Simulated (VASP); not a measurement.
# ScCo (Pm-3m) in VASP: notebook

Runs on ScCo. Level: PBEsol. Tasks: single point.

All numbers are computed with VASP 6.6.1; they aren't measurements. Logs are shortened: lines on timing, memory, paths and dates and some standing lists are left out, and cuts for length are marked.

### 1 The cell of the first run

Symmetry: Pm-3m, No. 221, cubic system. Conventional cell: a = 3.145 Å, b = 3.145 Å, c = 3.145 Å, α = 90.00°, β = 90.00°, γ = 90.00°. Within 3.6 Å of Sc (site symmetry m-3m) lie 8 Co at 2.72 Å and 6 Sc at 3.15 Å. Co (site symmetry m-3m) has 8 Sc at 2.72 Å and 6 Co at 3.15 Å within 3.6 Å.

### 2 Single point, PBEsol, collinear spin, ferromagnetic start

INCAR

```
SYSTEM = ScCo
PREC     = Accurate       ! precision mode
ENCUT    = 600            ! plane-wave cutoff, eV
EDIFF    = 1E-6           ! SCF threshold, eV
ISMEAR   = -1             ! smearing method
SIGMA    = 0.15           ! smearing width, eV
LREAL    = .False.        ! projectors in reciprocal space
LASPH    = .True.         ! aspherical terms in the spheres
NELM     = 200            ! most SCF steps
ALGO     = Normal         ! electronic algorithm
ISIF     = 2              ! what is computed and relaxed
LWAVE    = .False.        ! write WAVECAR
LCHARG   = .False.        ! write CHGCAR
ISPIN    = 2              ! spin polarisation
MAGMOM   = 0.02 1.54      ! initial moments
LORBIT   = 11             ! projections on sites
NUPDOWN  = 1.5            ! fixed moment
LMAXMIX  = 4              ! l up to which the mixer works
GGA      = PS             ! functional
NBANDS   = 21             ! bands
GGA_COMPAT= .False.
```

KPOINTS

```
regular mesh
0
Gamma
  10 10 10
  0 0 0
```

POSCAR

```
ScCo
1.0
    3.1450000000      0.0000000000      0.0000000000
    0.0000000000      3.1450000000      0.0000000000
    0.0000000000      0.0000000000      3.1450000000
Sc Co
1 1
Direct
    0.5000000000      0.5000000000      0.5000000000
    0.0000000000      0.0000000000      0.0000000000
```

Potentials or basis: VASP PAW PBE potentials, release 64 (Sc_sv, Co).

Started as:

```bash
> cat potpaw_PBE.64/Sc_sv/POTCAR potpaw_PBE.64/Co/POTCAR > POTCAR
> mpirun -np 1 vasp_std > vasp.out
```

OUTCAR:

```text
SYSTEM = ScCo
   PREC = Accurate
   ENCUT = 600
   EDIFF = 1E-6
   ISMEAR = -1
   LREAL = .False.
   LASPH = .True.
   NELM = 200
   ISIF = 2
   ISPIN = 2
   LORBIT = 11
   NUPDOWN = 1.5
   GGA = PS

 ion  position               nearest neighbor table
   1  0.500  0.500  0.500-   2 2.72   2 2.72   2 2.72   2 2.72   2 2.72   2 2.72   2 2.72   2 2.72

   2  0.000  0.000  0.000-   1 2.72   1 2.72   1 2.72   1 2.72   1 2.72   1 2.72   1 2.72   1 2.72

  LATTYP: Found a simple cubic cell.
 ALAT       =     3.1450000000

  Lattice vectors:

 A1 = (   3.1450000000,   0.0000000000,   0.0000000000)
 A2 = (   0.0000000000,   3.1450000000,   0.0000000000)
 A3 = (   0.0000000000,   0.0000000000,   3.1450000000)

Analysis of symmetry for initial positions (statically):
=====================================================================
 Subroutine PRICEL returns:
 Original cell was already a primitive cell.

 Routine SETGRP: Setting up the symmetry group for a
 simple cubic supercell.

 Subroutine GETGRP returns: Found 48 space group operations
 (whereof 48 operations were pure point group operations)
 out of a pool of 48 trial point group operations.

The static configuration has the point symmetry O_h .

Analysis of symmetry for dynamics (positions and initial velocities):
=====================================================================
 Subroutine PRICEL returns:
 Original cell was already a primitive cell.

 Routine SETGRP: Setting up the symmetry group for a
 simple cubic supercell.

 Subroutine GETGRP returns: Found 48 space group operations
 (whereof 48 operations were pure point group operations)
 out of a pool of 48 trial point group operations.

The dynamic configuration has the point symmetry O_h .

Analysis of structural, dynamic, and magnetic symmetry:
=====================================================================
 Subroutine PRICEL returns:
 Original cell was already a primitive cell.

 Routine SETGRP: Setting up the symmetry group for a
 simple cubic supercell.

 Subroutine GETGRP returns: Found 48 space group operations
 (whereof 48 operations were pure point group operations)
 out of a pool of 48 trial point group operations.

The overall configuration has the point symmetry O_h .

 Subroutine INISYM returns: Found 48 space group operations
 (whereof 48 operations are pure point group operations),
 and found     1 'primitive' translations

----------------------------------------------------------------------------------------

                                     Primitive cell

  volume of cell :      31.1073

  direct lattice vectors                    reciprocal lattice vectors
     3.145000000  0.000000000  0.000000000     0.317965024  0.000000000  0.000000000
     0.000000000  3.145000000  0.000000000     0.000000000  0.317965024  0.000000000
     0.000000000  0.000000000  3.145000000     0.000000000  0.000000000  0.317965024

  length of vectors
     3.145000000  3.145000000  3.145000000     0.317965024  0.317965024  0.317965024

  position of ions in fractional coordinates (direct lattice)
     0.500000000  0.500000000  0.500000000
     0.000000000  0.000000000  0.000000000

  ion indices of the primitive-cell ions
   primitive index   ion index
                 1           1
                 2           2

----------------------------------------------------------------------------------------

 KPOINTS: regular mesh

Automatic generation of k-mesh.
 Grid dimensions read from file:
 generate k-points for:   10   10   10

 Generating k-lattice:

  Cartesian coordinates                     Fractional coordinates (reciprocal lattice)
     0.031796502  0.000000000  0.000000000     0.100000000  0.000000000  0.000000000
     0.000000000  0.031796502  0.000000000     0.000000000  0.100000000  0.000000000
     0.000000000  0.000000000  0.031796502     0.000000000  0.000000000  0.100000000

  Length of vectors
     0.031796502  0.031796502  0.031796502

  Shift w.r.t. Gamma in fractional coordinates (k-lattice)
     0.000000000  0.000000000  0.000000000

 Subroutine IBZKPT returns following result:
 ===========================================

 Found     56 irreducible k-points:

 Following reciprocal coordinates:
            Coordinates               Weight
  0.000000  0.000000  0.000000      1.000000
  0.100000  0.000000  0.000000      6.000000
  0.200000  0.000000  0.000000      6.000000
  0.300000  0.000000  0.000000      6.000000
  0.400000  0.000000  0.000000      6.000000
  0.500000  0.000000  0.000000      3.000000
[... 16 lines left out ...]
  0.200000  0.100000  0.100000     24.000000
  0.300000  0.100000  0.100000     24.000000
 [... further k-points ...]
   k-points           NKPTS =     56   k-points in BZ     NKDIM =     56   number of bands    NBANDS=     21
   number of dos      NEDOS =    301   number of ions     NIONS =      2
   total plane-waves  NPLWV =  21952
   dimension x,y,z NGX =    28 NGY =   28 NGZ =   28
   dimension x,y,z NGXF=    56 NGYF=   56 NGZF=   56
   ions per type =               1   1
   NGX,Y,Z   is equivalent  to a cutoff of  14.80, 14.80, 14.80 a.u.
   NGXF,Y,Z  is equivalent  to a cutoff of  29.60, 29.60, 29.60 a.u.
 SYSTEM =  ScCo
   PREC   = accura    normal or accurate (medium, high low for compatibility)
   ISTART =      0    job   : 0-new  1-cont  2-samecut
   ICHARG =      2    charge: 1-file 2-atom 10-const
   ISPIN  =      2    spin polarized calculation?
   LNONCOLLINEAR =      F non collinear calculations
   LSORBIT =      F    spin-orbit coupling
   LASPH  =      T    aspherical Exc in radial PAW
   ENCUT  =  600.0 eV  44.10 Ry    6.64 a.u.   6.28  6.28  6.28*2*pi/ulx,y,z
   NELM   =    200;   NELMIN=  2; NELMDL= -5     # of ELM steps
   EDIFF  = 0.1E-05   stopping-criterion for ELM
   LREAL  =      F    real-space projection
   EDIFFG = 0.1E-04   stopping-criterion for IOM
   NSW    =      0    number of steps for IOM
   IBRION =     -1    ionic relax: 0-MD 1-quasi-New 2-CG
   NFREE  =      0    steps in history (QN), initial steepest desc. (CG)
   ISIF   =      2    stress and relaxation
   ISYM   =      2    0-nonsym 1-usesym 2-fastsym
   POTIM  = 0.5000    time-step for ionic-motion
   TEBEG  =    0.0;   TEEND  =   0.0 temperature during run
   PSTRESS=    0.0 pullay stress
   NELECT =      20.0000    total number of electrons
   NUPDOWN=       1.5000    fix difference up-down
   EMIN   =  10.00;   EMAX   =-10.00  energy-range for DOS
   EFERMI =   0.00;   METHOD = LEGACY
   ISMEAR =    -1;   SIGMA  =   0.15  broadening in eV -4-tet -1-fermi 0-gaus
   EFERMI_NEDOS =   21; number of points for ismear=-14 and -15
   IALGO  =     38    algorithm
   IMIX   =      4    mixing-type and parameters
     AMIX     =   0.40;   BMIX     =  1.00
     AMIX_MAG =   1.60;   BMIX_MAG =  1.00
  volume/ion in A,a.u.               =      15.55       104.96
  Fermi-wavevector in a.u.,A,eV,Ry     =   1.412963  2.670113 27.163555  1.996465
  Thomas-Fermi vector in A             =   2.534658
   LORBIT       =     11    0 simple, 1 ext, 2 COOP (PROOUT), +10 PAW based schemes
   GGA     = PS    functional components
   LHFCALC =     F    Hartree Fock is set to
   AEXX    =    0.0000 exact exchange contribution
   IVDW    =     0    specifies the selected vdW correction
   LEPSILON=     F    determine dielectric tensor
   LRPA    =     F    only Hartree local field effects (RPA)
 spin polarized calculation
  energy-cutoff  :      600.00
  volume of cell :       31.11
 maximum number of plane-waves:      1064
 NGX is ok and might be reduce to    28
   NGX = 13   NGY = 13   NGZ = 13

 number of electron      20.0000003 magnetization       1.4999532

 Free energy of the ion-electron system (eV)
  ---------------------------------------------------
  ext. energy  EPLUGINS =         0.00000000
  ---------------------------------------------------
  free energy    TOTEN  =       -14.68732907 eV

  energy without entropy =      -14.47331459  energy(sigma->0) =      -14.58032183

 E-fermi :   5.9284     XC(G=0): -11.8363

 val. band max:        6.9484451407   @ k =   0.5000   0.3000   0.3000
 cond. band min:       5.9404299439   @ k =   0.1000   0.1000   0.0000
 fundamental gap:     -1.0080151968
 Fermi energy:         6.9575721635

 spin component 1

 k-point     1 :       0.0000    0.0000    0.0000
  band No.  band energies     occupation
      1     -42.1347      1.00000
      2     -20.7323      1.00000
      3     -20.7323      1.00000
      4     -20.7323      1.00000
      5      -0.3323      1.00000
      6       3.0763      1.00000
[... 13 lines left out ...]
     20      21.2261      0.00000
     21      23.4784      0.00000

 k-point     2 :       0.1000    0.0000    0.0000
  band No.  band energies     occupation
      1     -42.1313      1.00000
      2     -20.7664      1.00000
      3     -20.7297      1.00000
      4     -20.7297      1.00000
      5      -0.1497      1.00000
      6       3.1350      1.00000
[... 13 lines left out ...]
     20      21.6118      0.00000
     21      24.1183      0.00000
[... 487 lines left out ...]
      5       0.7076      1.00000
      6       3.4013      1.00000
[... 13 lines left out ...]
     20      22.6757      0.00000
     21      24.4777      0.00000

 k-point    24 :       0.3000    0.1000    0.1000
  band No.  band energies     occupation
      1     -42.1049      1.00000
      2     -20.9536      1.00000
      3     -20.7448      1.00000
      4     -20.7422      1.00000
      5       1.4729      1.00000
      6       3.5894      1.00000
[... 13 lines left out ...]
     20      22.8624      0.00000
     21      23.1903      0.00000

 [... further k-points ...]

 spin component 2

 k-point     1 :       0.0000    0.0000    0.0000
  band No.  band energies     occupation
      1     -42.1155      1.00000
      2     -20.7136      1.00000
      3     -20.7136      1.00000
      4     -20.7136      1.00000
      5      -0.0874      1.00000
      6       4.0543      1.00000
[... 13 lines left out ...]
     20      21.5917      0.00000
     21      23.8010      0.00000

 k-point     2 :       0.1000    0.0000    0.0000
  band No.  band energies     occupation
      1     -42.1121      1.00000
      2     -20.7476      1.00000
      3     -20.7110      1.00000
      4     -20.7110      1.00000
      5       0.0956      1.00000
      6       4.1268      0.99999
[... 13 lines left out ...]
     20      21.9592      0.00000
     21      24.4418      0.00000
[... 487 lines left out ...]
      5       0.9572      1.00000
      6       4.4522      0.99995
[... 13 lines left out ...]
     20      23.0062      0.00000
     21      24.5842      0.00000

 k-point    24 :       0.3000    0.1000    0.1000
  band No.  band energies     occupation
      1     -42.0857      1.00000
      2     -20.9346      1.00000
      3     -20.7262      1.00000
      4     -20.7236      1.00000
      5       1.7350      1.00000
      6       4.5625      0.99989
[... 13 lines left out ...]
     20      23.1456      0.00000
     21      23.4190      0.00000

 [... further k-points ...]

------------------------ aborting loop because EDIFF is reached ----------------------------------------

  FORCE on cell =-STRESS in cart. coord.  units (eV):
  Direction    XX          YY          ZZ          XY          YZ          ZX
  --------------------------------------------------------------------------------------
  -------------------------------------------------------------------------------------
  Total       -0.1927369     -0.1927369     -0.1927369      0.0000000      0.0000000      0.0000000
  in kB       -9.9268942     -9.9268942     -9.9268942      0.0000000      0.0000000      0.0000000
  external PRESSURE =      -9.9268942 kB  Pullay stress =       0.0000000 kB

 VOLUME and BASIS-vectors are now :
 -----------------------------------------------------------------------------
  energy-cutoff  :      600.00
  volume of cell :       31.11
      direct lattice vectors                 reciprocal lattice vectors
     3.145000000  0.000000000  0.000000000     0.317965024  0.000000000  0.000000000
     0.000000000  3.145000000  0.000000000     0.000000000  0.317965024  0.000000000
     0.000000000  0.000000000  3.145000000     0.000000000  0.000000000  0.317965024

 POSITION                                       TOTAL-FORCE (eV/Angst)
 -----------------------------------------------------------------------------------
      1.57250      1.57250      1.57250         0.000000      0.000000      0.000000
      0.00000      0.00000      0.00000         0.000000      0.000000      0.000000
 -----------------------------------------------------------------------------------
    total drift:                                0.000000      0.000000      0.000000

  FREE ENERGIE OF THE ION-ELECTRON SYSTEM (eV)
  ---------------------------------------------------
  free  energy   TOTEN  =       -14.6873290709 eV

  energy  without entropy=      -14.4733145927  energy(sigma->0) =      -14.58032183

 total charge

# of ion       s       p       d       tot
------------------------------------------
    1        2.284   6.184   1.124   9.592
    2        0.514   0.346   7.279   8.139
--------------------------------------------------
tot          2.798   6.530   8.403  17.731

 magnetization (x)

# of ion       s       p       d       tot
------------------------------------------
    1        0.001   0.020   0.006   0.027
    2        0.041   0.058   1.279   1.378
--------------------------------------------------
tot          0.042   0.078   1.285   1.405
```

It took 58 s on 1 thread of Intel Xeon Platinum 8559C (Emerald Rapids), shared host; peak memory 0.22 GiB.

Results:

| Item | Value |
| --- | --- |
| Free energy | -14.6873 eV |
| Pressure | -1.0 GPa |
| Net moment | 1.50 μB per cell |
| Site moments | Sc +0.03; Co +1.38 μB |
| Valence electrons inside the program's atomic spheres | Sc 9.59; Co 8.14 |

Caveat: the PAW data sets were made with another functional, which shifts forces and pressure a little; the total moment is fixed, so each spin has its own Fermi level and the state may be an excited one.

### 3 Single point, PBEsol, collinear spin, ferromagnetic start

INCAR

```
ALGO = Normal
EDIFF = 1E-6
ENCUT = 600
GGA = PS
GGA_COMPAT = F
ISIF = 2
ISMEAR = -1
ISPIN = 2
LASPH = T
LCHARG = F
LMAXMIX = 4
LORBIT = 11
LREAL = F
LWAVE = F
MAGMOM = 0.21 1.91
NBANDS = 21
NELM = 200
NUPDOWN = 2.2
PREC = Accurate
SIGMA = 0.15
```

KPOINTS

```
k-points
0
Gamma
  10 10 10
```

POSCAR is that of step 2.

Potentials or basis: VASP PAW PBE potentials, release 64 (Sc_sv, Co).

Started as:

```bash
> cat potpaw_PBE.64/Sc_sv/POTCAR potpaw_PBE.64/Co/POTCAR > POTCAR
> mpirun -np 1 vasp_std > vasp.out
```

It took 54 s on 1 thread of Intel Xeon Platinum 8559C (Emerald Rapids), shared host; peak memory 0.22 GiB.

It converged, with:

```yaml
Free_energy: -14.2421 eV
Pressure: 3.1 GPa
Net_moment: 2.20 μB per cell
Site_moments: Sc +0.24; Co +1.72 μB
Valence_electrons_inside_the_program's_atomic_spheres: Sc 9.62; Co 8.11
```

Caveat: the cell stands under pressure; the PAW data sets were made with another functional, which shifts forces and pressure a little; the total moment is fixed, so each spin has its own Fermi level and the state may be an excited one.

(Continued in part 2 of 2.)
